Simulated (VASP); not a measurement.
# Ga2Os (Fddd) in VASP: further runs

Ga2Os is run at these levels: PBEsol; tasks: single point.

Program: VASP 6.6.1. These are calculated values, not measurements. Logs are shortened: lines on timing, memory, paths and dates and some standing lists are left out, and cuts for length are marked.

## (1) The cell of the first run

The structure is orthorhombic, space group Fddd (No. 70). Conventional cell: a = 4.730 Å, b = 8.248 Å, c = 8.713 Å, α = 90.00°, β = 90.00°, γ = 90.00°. Ga (site symmetry 2) has 5 Os at 2.57 to 2.74 Å and 9 Ga at 2.58 to 3.22 Å within 3.4 Å. Within 3.4 Å of Os (site symmetry 222) lie 10 Ga at 2.57 to 2.74 Å and 4 Os at 3.22 Å.

## (2) Single point, PBEsol

Input file INCAR:

```
SYSTEM = Ga2Os
PREC = Accurate
ENCUT = 520
EDIFF = 1E-6
ISMEAR = 0
SIGMA = 0.02
LREAL = .FALSE.
LASPH = .TRUE.
NELM = 80
ALGO = Normal
ISIF = 2
LWAVE = .FALSE.
LCHARG = .FALSE.
GGA = PS
NBANDS = 43
```

Input file KPOINTS:

```
Automatic mesh
0
G
  8 8 8
  0 0 0
```

Input file POSCAR:

```
Ga2Os
1.0
    0.0000000000      4.1238064642      4.3567006976
    2.3648083301      0.0000000000      4.3567006976
    2.3648083301      4.1238064642      0.0000000000
Ga Os
4 2
Direct
    0.0824806936      0.4175193064      0.0824806936
    0.4175193064      0.0824806936      0.4175193064
    0.1675193064      0.8324806936      0.1675193064
    0.8324806936      0.1675193064      0.8324806936
    0.7500000000      0.7500000000      0.7500000000
    0.5000000000      0.5000000000      0.5000000000
```

Potentials or basis: VASP PAW PBE potentials, release 64 (Ga_d, Os).

On the command line:

```bash
$ cat potpaw_PBE.64/Ga_d/POTCAR potpaw_PBE.64/Os/POTCAR > POTCAR
$ mpirun -np 1 vasp_std > vasp.out
```

OUTCAR:

```text
SYSTEM = Ga2Os
   PREC = Accurate
   ENCUT = 520
   EDIFF = 1E-6
   ISMEAR = 0
   LREAL = .FALSE.
   LASPH = .TRUE.
   NELM = 80
   ISIF = 2
   GGA = PS

 ion  position               nearest neighbor table
   1  0.082  0.418  0.082-   6 2.57   6 2.57   3 2.58   3 2.58   2 2.73   2 2.73   5 2.74   5 2.74
                             5 2.74   2 2.76
   2  0.418  0.082  0.418-   6 2.57   6 2.57   4 2.58   4 2.58   1 2.73   1 2.73   5 2.74   5 2.74
                             5 2.74   1 2.76
   3  0.168  0.832  0.168-   5 2.57   5 2.57   1 2.58   1 2.58   4 2.73   4 2.73   6 2.74   6 2.74
                             6 2.74   4 2.76
   4  0.832  0.168  0.832-   5 2.57   5 2.57   2 2.58   2 2.58   3 2.73   3 2.73   6 2.74   6 2.74
                             6 2.74   3 2.76
   5  0.750  0.750  0.750-   4 2.57   3 2.57   4 2.57   3 2.57   2 2.74   2 2.74   1 2.74   1 2.74
                             1 2.74   2 2.74   6 3.22   6 3.22   6 3.22   6 3.22
   6  0.500  0.500  0.500-   1 2.57   2 2.57   1 2.57   2 2.57   3 2.74   3 2.74   4 2.74   4 2.74
                             3 2.74   4 2.74   5 3.22   5 3.22   5 3.22   5 3.22

  LATTYP: Found a face centered orthorhombic cell.
 ALAT       =     4.7296166602
 B/A-ratio  =     1.7438227072
 C/A-ratio  =     1.8423060517

  Lattice vectors:

 A1 = (   0.0000000000,   4.1238064642,   4.3567006976)
 A2 = (   2.3648083301,   0.0000000000,   4.3567006976)
 A3 = (   2.3648083301,   4.1238064642,   0.0000000000)

Analysis of symmetry for initial positions (statically):
=====================================================================
 Subroutine PRICEL returns:
 Original cell was already a primitive cell.

 Routine SETGRP: Setting up the symmetry group for a
 face centered orthorhombic supercell.

 Subroutine GETGRP returns: Found  8 space group operations
 (whereof  4 operations were pure point group operations)
 out of a pool of  8 trial point group operations.

The static configuration has the point symmetry D_2 .
 The point group associated with its full space group is D_2h.

Analysis of symmetry for dynamics (positions and initial velocities):
=====================================================================
 Subroutine PRICEL returns:
 Original cell was already a primitive cell.

 Routine SETGRP: Setting up the symmetry group for a
[... 109 lines left out ...]
   ISPIN  =      1    spin polarized calculation?
   LNONCOLLINEAR =      F non collinear calculations
   LSORBIT =      F    spin-orbit coupling
   LASPH  =      T    aspherical Exc in radial PAW
   ENCUT  =  520.0 eV  38.22 Ry    6.18 a.u.  11.15  9.22  8.84*2*pi/ulx,y,z
   NELM   =     80;   NELMIN=  2; NELMDL= -5     # of ELM steps
   EDIFF  = 0.1E-05   stopping-criterion for ELM
   LREAL  =      F    real-space projection
   EDIFFG = 0.1E-04   stopping-criterion for IOM
   NSW    =      0    number of steps for IOM
   IBRION =     -1    ionic relax: 0-MD 1-quasi-New 2-CG
   NFREE  =      0    steps in history (QN), initial steepest desc. (CG)
   ISIF   =      2    stress and relaxation
   ISYM   =      2    0-nonsym 1-usesym 2-fastsym
   POTIM  = 0.5000    time-step for ionic-motion
   TEBEG  =    0.0;   TEEND  =   0.0 temperature during run
   PSTRESS=    0.0 pullay stress
   NELECT =      68.0000    total number of electrons
   NUPDOWN=      -1.0000    fix difference up-down
   EMIN   =  10.00;   EMAX   =-10.00  energy-range for DOS
   EFERMI =   0.00;   METHOD = LEGACY
   ISMEAR =     0;   SIGMA  =   0.02  broadening in eV -4-tet -1-fermi 0-gaus
   EFERMI_NEDOS =   21; number of points for ismear=-14 and -15
   IALGO  =     38    algorithm
   IMIX   =      4    mixing-type and parameters
     AMIX     =   0.40;   BMIX     =  1.00
     AMIX_MAG =   1.60;   BMIX_MAG =  1.00
  volume/ion in A,a.u.               =      14.16        95.57
  Fermi-wavevector in a.u.,A,eV,Ry     =   1.519907  2.872209 31.431074  2.310119
  Thomas-Fermi vector in A             =   2.628830
   LORBIT       =      0    0 simple, 1 ext, 2 COOP (PROOUT), +10 PAW based schemes
   GGA     = PS    functional components
   LHFCALC =     F    Hartree Fock is set to
   AEXX    =    0.0000 exact exchange contribution
   IVDW    =     0    specifies the selected vdW correction
   LEPSILON=     F    determine dielectric tensor
   LRPA    =     F    only Hartree local field effects (RPA)
 non-spin polarized calculation
 Gauss-broadening in eV      SIGMA  =   0.02
  energy-cutoff  :      520.00
  volume of cell :       84.97
 maximum number of plane-waves:      2306
 NGX is ok and might be reduce to    48
   NGX = 23   NGY = 19   NGZ = 17

 number of electron      67.9999990 magnetization

 Free energy of the ion-electron system (eV)
  ---------------------------------------------------
  ext. energy  EPLUGINS =         0.00000000
  ---------------------------------------------------
  free energy    TOTEN  =       -39.11556630 eV

  energy without entropy =      -39.11556630  energy(sigma->0) =      -39.11556630

 E-fermi :   8.2601     XC(G=0): -13.1514

 val. band max:        8.1026842274   @ k =   0.0000   0.0000   0.0000
 cond. band min:       8.8310727321   @ k =  -0.1250   0.2500   0.2500
 fundamental gap:      0.7283885047
 Fermi energy:         8.2600763645

 k-point     1 :       0.0000    0.0000    0.0000
  band No.  band energies     occupation
      1      -6.8765      2.00000
      2      -6.8390      2.00000
      3      -6.7863      2.00000
      4      -6.7384      2.00000
      5      -6.6597      2.00000
      6      -6.6418      2.00000
[... 1093 lines left out ...]
     42      13.7452      0.00000
     43      15.5236      0.00000

 [... further k-points ...]
[... 5 lines left out ...]
  --------------------------------------------------------------------------------------
  -------------------------------------------------------------------------------------
  Total       -0.8553968     -0.8283099     -0.8146477      0.0000000      0.0000000      0.0000000
  in kB      -16.1285847    -15.6178588    -15.3602564      0.0000000      0.0000000      0.0000000
  external PRESSURE =     -15.7022333 kB  Pullay stress =       0.0000000 kB

 VOLUME and BASIS-vectors are now :
 -----------------------------------------------------------------------------
  energy-cutoff  :      520.00
  volume of cell :       84.97
      direct lattice vectors                 reciprocal lattice vectors
     0.000000000  4.123806464  4.356700698    -0.211433626  0.121247203  0.114765745
     2.364808330  0.000000000  4.356700698     0.211433626 -0.121247203  0.114765745
     2.364808330  4.123806464  0.000000000     0.211433626  0.121247203 -0.114765745

 POSITION                                       TOTAL-FORCE (eV/Angst)
 -----------------------------------------------------------------------------------
      1.18240      0.68027      2.17835        -0.000000      0.000445      0.000000
      1.18240      3.44354      2.17835        -0.000000     -0.000445      0.000000
      2.36481      1.38163      4.35670        -0.000000     -0.000445      0.000000
      2.36481      6.86598      4.35670        -0.000000      0.000445     -0.000000
      3.54721      6.18571      6.53505        -0.000000     -0.000000     -0.000000
      2.36481      4.12381      4.35670         0.000000     -0.000000      0.000000
 -----------------------------------------------------------------------------------
    total drift:                               -0.000000     -0.000000     -0.000000

  FREE ENERGIE OF THE ION-ELECTRON SYSTEM (eV)
  ---------------------------------------------------
  free  energy   TOTEN  =       -39.1155662955 eV

  energy  without entropy=      -39.1155662955  energy(sigma->0) =      -39.11556630
```

stdout:

```text
POSCAR found type information on POSCAR GaOs
 POSCAR found :  2 types and       6 ions
 scaLAPACK will be used
 -----------------------------------------------------------------------------
|                                                                             |
|                                                                             |
|     You enforced a specific xc type in the INCAR file but a different       |
|     I HOPE YOU KNOW WHAT YOU ARE DOING!                                     |
|                                                                             |
 -----------------------------------------------------------------------------

 LDA part: xc-table for (Slater+PW92), standard interpolation
 POSCAR, INCAR and KPOINTS ok, starting setup
 FFT: planning ... GRIDC
 FFT: planning ... GRID_SOFT
 FFT: planning ... GRID
 WAVECAR not read
 entering main loop
```

It took 6.1 min on 1 thread of Intel Xeon Platinum 8488C (Sapphire Rapids), shared host; peak memory 0.44 GiB.

Results:

- Free energy: -39.1156 eV
- Pressure: -1.6 GPa
- Band gap on the k mesh: 0.73 eV, indirect (least direct gap 0.92 eV)

Levels at points of the mesh, in eV from the valence-band top:
| k point | band 32 | band 33 | band 34 | band 35 | band 36 | band 37 |
| --- | --- | --- | --- | --- | --- | --- |
| (0.00, 0.00, 0.00) | -1.62 | -0.46 | 0.00 | 2.11 | 3.18 | 3.31 |
| (0.50, 0.00, 0.00) | -1.66 | -0.50 | -0.18 | 0.75 | 1.17 | 2.01 |
| (0.50, 0.50, 0.00) | -1.37 | -1.01 | -1.01 | 2.87 | 2.87 | 3.17 |
| (0.50, 0.00, 0.50) | -2.18 | -0.64 | -0.64 | 2.38 | 2.38 | 2.63 |
| (0.00, 0.50, 0.50) | -2.15 | -0.82 | -0.82 | 0.99 | 0.99 | 4.01 |

Caveat: the PAW data sets were made with another functional, which shifts forces and pressure a little; spin-orbit coupling is left out, which moves the levels of the heavy elements.

## (3) Single point, PBEsol

This run uses another cell than the first one, of 14.24 Å³/atom, 1.005 times its volume.

Input file INCAR:

```
SYSTEM = Ga2Os
ALGO     = Normal         ! electronic algorithm
EDIFF    = 1E-6           ! SCF threshold, eV
ENCUT    = 520            ! plane-wave cutoff, eV
GGA      = PS             ! functional
ISIF     = 2              ! what is computed and relaxed
ISMEAR   = 0              ! smearing method
LASPH    = .True.         ! aspherical terms in the spheres
LCHARG   = .True.         ! write CHGCAR
LELF     = .True.         ! ELF
LREAL    = .False.        ! projectors in reciprocal space
LVHAR    = .True.       
LWAVE    = .False.        ! write WAVECAR
NBANDS   = 43             ! bands
NELM     = 80             ! most SCF steps
PREC     = Accurate       ! precision mode
SIGMA    = 0.1            ! smearing width, eV
```

Input file KPOINTS:

```
k-points
0
Gamma
  6 6 6
  0 0 0
```

Input file POSCAR:

```
Ga2Os
1.0
    0.0000000000      4.1210000000      4.3735000000
    2.3700000000      0.0000000000      4.3735000000
    2.3700000000      4.1210000000      0.0000000000
Ga Os
4 2
Direct
    0.0800000000      0.4200000000      0.0800000000
    0.4200000000      0.0800000000      0.4200000000
    0.1700000000      0.8300000000      0.1700000000
    0.8300000000      0.1700000000      0.8300000000
    0.7500000000      0.7500000000      0.7500000000
    0.5000000000      0.5000000000      0.5000000000
```

Potentials or basis: VASP PAW PBE potentials, release 64 (Ga_d, Os).

On the command line:

```bash
$ cat potpaw_PBE.64/Ga_d/POTCAR potpaw_PBE.64/Os/POTCAR > POTCAR
$ mpirun -np 1 vasp_std > vasp.out
```

It took 2.8 min on 1 thread of Intel Xeon 6975P-C, shared host; peak memory 0.33 GiB.

The run converged. Its results:

```yaml
Free_energy: -39.1017 eV
Pressure: -2.5 GPa
Largest_force: 0.165 eV/Å
Band_gap_on_the_k_mesh: 0.62 eV, indirect (least direct gap 0.94 eV)
```

Forces in eV/Å, atoms in the order of the input:
```
Ga   0.000  0.165  0.000
Ga   0.000 -0.165  0.000
Ga   0.000 -0.165  0.000
Ga   0.000  0.165  0.000
Os   0.000  0.000  0.000
Os   0.000  0.000  0.000
```

Stress tensor (GPa, compression positive):
```
-2.21  0.00  0.00
 0.00 -2.14  0.00
 0.00  0.00 -3.22
```

Levels at points of the mesh, in eV from the valence-band top:
| k point | band 31 | band 32 | band 33 | band 34 | band 35 | band 36 | band 37 | band 38 |
| --- | --- | --- | --- | --- | --- | --- | --- | --- |
| (0.00, 0.00, 0.00) | -1.81 | -1.71 | -0.59 | 0.00 | 1.99 | 3.11 | 3.17 | 3.26 |
| (0.50, 0.00, 0.00) | -2.13 | -1.72 | -0.58 | -0.28 | 0.66 | 1.08 | 1.91 | 3.36 |
| (0.50, 0.50, 0.00) | -1.47 | -1.47 | -1.09 | -1.09 | 2.74 | 2.74 | 3.08 | 3.08 |
| (0.50, 0.00, 0.50) | -2.25 | -2.25 | -0.72 | -0.72 | 2.27 | 2.27 | 2.47 | 2.47 |
| (0.00, 0.50, 0.50) | -2.20 | -2.20 | -0.90 | -0.90 | 0.89 | 0.89 | 3.84 | 3.84 |

Caveat: the PAW data sets were made with another functional, which shifts forces and pressure a little; spin-orbit coupling is left out, which moves the levels of the heavy elements. A k mesh can miss the band edges.

## (4) Single point, PBEsol (volume scaled by 0.88, then relaxed in part)

Input file INCAR:

```
SYSTEM = Ga2Os
PREC = Accurate
ENCUT = 520
EDIFF = 1E-6
ISMEAR = 0
SIGMA = 0.02
LREAL = .False.
LASPH = .True.
NELM = 100
ALGO = Normal
ISIF = 2
LWAVE = .False.
LCHARG = .False.
GGA = PS
NBANDS = 43
```

Input file KPOINTS:

```
regular mesh
0
Gamma
  8 8 8
  0 0 0
```

Input file POSCAR:

```
Ga2Os
1.0
    0.0000000000      3.8835632594      4.2171238643
    2.2593877792      0.0000000000      4.2171238643
    2.2593877792      3.8835632594      0.0000000000
Ga Os
4 2
Direct
    0.0843087031      0.4156912969      0.0843087031
    0.4156912969      0.0843087031      0.4156912969
    0.1656912969      0.8343087031      0.1656912969
    0.8343087031      0.1656912969      0.8343087031
    0.7500000000      0.7500000000      0.7500000000
    0.5000000000      0.5000000000      0.5000000000
```

Potentials or basis: VASP PAW PBE potentials, release 64 (Ga_d, Os).

On the command line:

```bash
$ cat potpaw_PBE.64/Ga_d/POTCAR potpaw_PBE.64/Os/POTCAR > POTCAR
$ mpirun -np 1 vasp_std > vasp.out
```

OUTCAR:

```text
SYSTEM = Ga2Os
   PREC = Accurate
   ENCUT = 520
   EDIFF = 1E-6
   ISMEAR = 0
   LREAL = .False.
   LASPH = .True.
   NELM = 100
   ISIF = 2
   GGA = PS

 ion  position               nearest neighbor table
   1  0.084  0.416  0.084-   3 2.47   3 2.47   6 2.48   6 2.48   2 2.57   5 2.60   5 2.60   5 2.60
                             2 2.61   2 2.61
   2  0.416  0.084  0.416-   4 2.47   4 2.47   6 2.48   6 2.48   1 2.57   5 2.60   5 2.60   5 2.60
                             1 2.61   1 2.61
   3  0.166  0.834  0.166-   1 2.47   1 2.47   5 2.48   5 2.48   4 2.57   6 2.60   6 2.60   6 2.60
                             4 2.61   4 2.61
   4  0.834  0.166  0.834-   2 2.47   2 2.47   5 2.48   5 2.48   3 2.57   6 2.60   6 2.60   6 2.60
                             3 2.61   3 2.61
   5  0.750  0.750  0.750-   4 2.48   3 2.48   4 2.48   3 2.48   1 2.60   2 2.60   2 2.60   2 2.60
                             1 2.60   1 2.60   6 3.08   6 3.08   6 3.08   6 3.08
   6  0.500  0.500  0.500-   1 2.48   2 2.48   1 2.48   2 2.48   3 2.60   4 2.60   3 2.60   3 2.60
                             4 2.60   4 2.60   5 3.08   5 3.08   5 3.08   5 3.08

  LATTYP: Found a face centered orthorhombic cell.
 ALAT       =     4.5187755584
 B/A-ratio  =     1.7188564509
 C/A-ratio  =     1.8664896319

  Lattice vectors:

[... 195 lines left out ...]

 k-point     1 :       0.0000    0.0000    0.0000
  band No.  band energies     occupation
      1      -5.3907      2.00000
      2      -5.3687      2.00000
      3      -5.2637      2.00000
      4      -5.2330      2.00000
      5      -5.1064      2.00000
      6      -5.0903      2.00000
[... 1093 lines left out ...]
     42      16.3500      0.00000
     43      18.3867      0.00000

 [... further k-points ...]

------------------------ aborting loop because EDIFF is reached ----------------------------------------

  FORCE on cell =-STRESS in cart. coord.  units (eV):
  Direction    XX          YY          ZZ          XY          YZ          ZX
  --------------------------------------------------------------------------------------
  -------------------------------------------------------------------------------------
  Total       16.4580551     16.4700776     16.4852053      0.0000000      0.0000000      0.0000000
  in kB      356.3047257    356.5650049    356.8925079      0.0000000      0.0000000      0.0000000
  external PRESSURE =     356.5874128 kB  Pullay stress =       0.0000000 kB

 VOLUME and BASIS-vectors are now :
 -----------------------------------------------------------------------------
  energy-cutoff  :      520.00
  volume of cell :       74.01
      direct lattice vectors                 reciprocal lattice vectors
     0.000000000  3.883563259  4.217123864    -0.221298887  0.128747742  0.118564220
     2.259387779  0.000000000  4.217123864     0.221298887 -0.128747742  0.118564220
     2.259387779  3.883563259  0.000000000     0.221298887  0.128747742 -0.118564220

 POSITION                                       TOTAL-FORCE (eV/Angst)
 -----------------------------------------------------------------------------------
      1.12969      0.65484      2.10856         0.000000      0.010394     -0.000000
      1.12969      3.22873      2.10856         0.000000     -0.010394     -0.000000
      2.25939      1.28695      4.21712        -0.000000     -0.010394      0.000000
      2.25939      6.48018      4.21712        -0.000000      0.010394      0.000000
      3.38908      5.82534      6.32569        -0.000000      0.000000      0.000000
      2.25939      3.88356      4.21712         0.000000      0.000000     -0.000000
 -----------------------------------------------------------------------------------
    total drift:                                0.000000      0.000000      0.000000

  FREE ENERGIE OF THE ION-ELECTRON SYSTEM (eV)
  ---------------------------------------------------
  free  energy   TOTEN  =       -38.1145105138 eV

  energy  without entropy=      -38.1145105138  energy(sigma->0) =      -38.11451051
```

Wall time 4.9 min (1 thread of Intel Xeon 6975P-C, shared host); peak memory 0.4 GiB.

What came out:

| Quantity | Value |
| --- | --- |
| Free energy | -38.1145 eV |
| Pressure | 35.7 GPa |
| Largest force | 0.010 eV/Å |
| Band gap on the k mesh | 0.90 eV, indirect (least direct gap 1.04 eV) |

Forces in eV/Å, atoms in the order of the input:
```
Ga   0.000  0.010  0.000
Ga   0.000 -0.010  0.000
Ga   0.000 -0.010  0.000
Ga   0.000  0.010  0.000
Os   0.000  0.000  0.000
Os   0.000  0.000  0.000
```

Caveat: the cell differs from its parent crystal (volume scaled by 0.88, then relaxed in part); the PAW data sets were made with another functional, which shifts forces and pressure a little; spin-orbit coupling is left out, which moves the levels of the heavy elements. A k mesh can miss the band edges.

## (5) Summary

| cell | k mesh | smearing | gap on the mesh (eV) | pressure (GPa) | largest force (eV/Å) |
| --- | --- | --- | --- | --- | --- |
| a = 5.999, b = 4.957, c = 4.754 Å, angles 76.3, 53.4, 50.3°, 6 atoms | 8 × 8 × 8 | gaussian 0.02 eV | 0.73 | -1.6 | - |
| a = 6.009, b = 4.974, c = 4.754 Å, angles 76.3, 53.5, 50.2°, 6 atoms | 6 × 6 × 6 | gaussian 0.1 eV | 0.62 | -2.5 | 0.16 |
| a = 5.733, b = 4.784, c = 4.493 Å, angles 76.3, 54.2, 49.6°, 6 atoms | 8 × 8 × 8 | gaussian 0.02 eV | 0.90 | 35.7 | 0.01 |

Alike in all rows: task single point; level PBEsol; potentials or basis VASP PAW PBE potentials, release 64 (Ga_d, Os); no spin polarisation; cutoff (eV) 520.

Caveats: the PAW data sets were made with another functional, which shifts forces and pressure a little; spin-orbit coupling is left out, which moves the levels of the heavy elements.

Absolute energies hang on the potentials; compare differences alone.
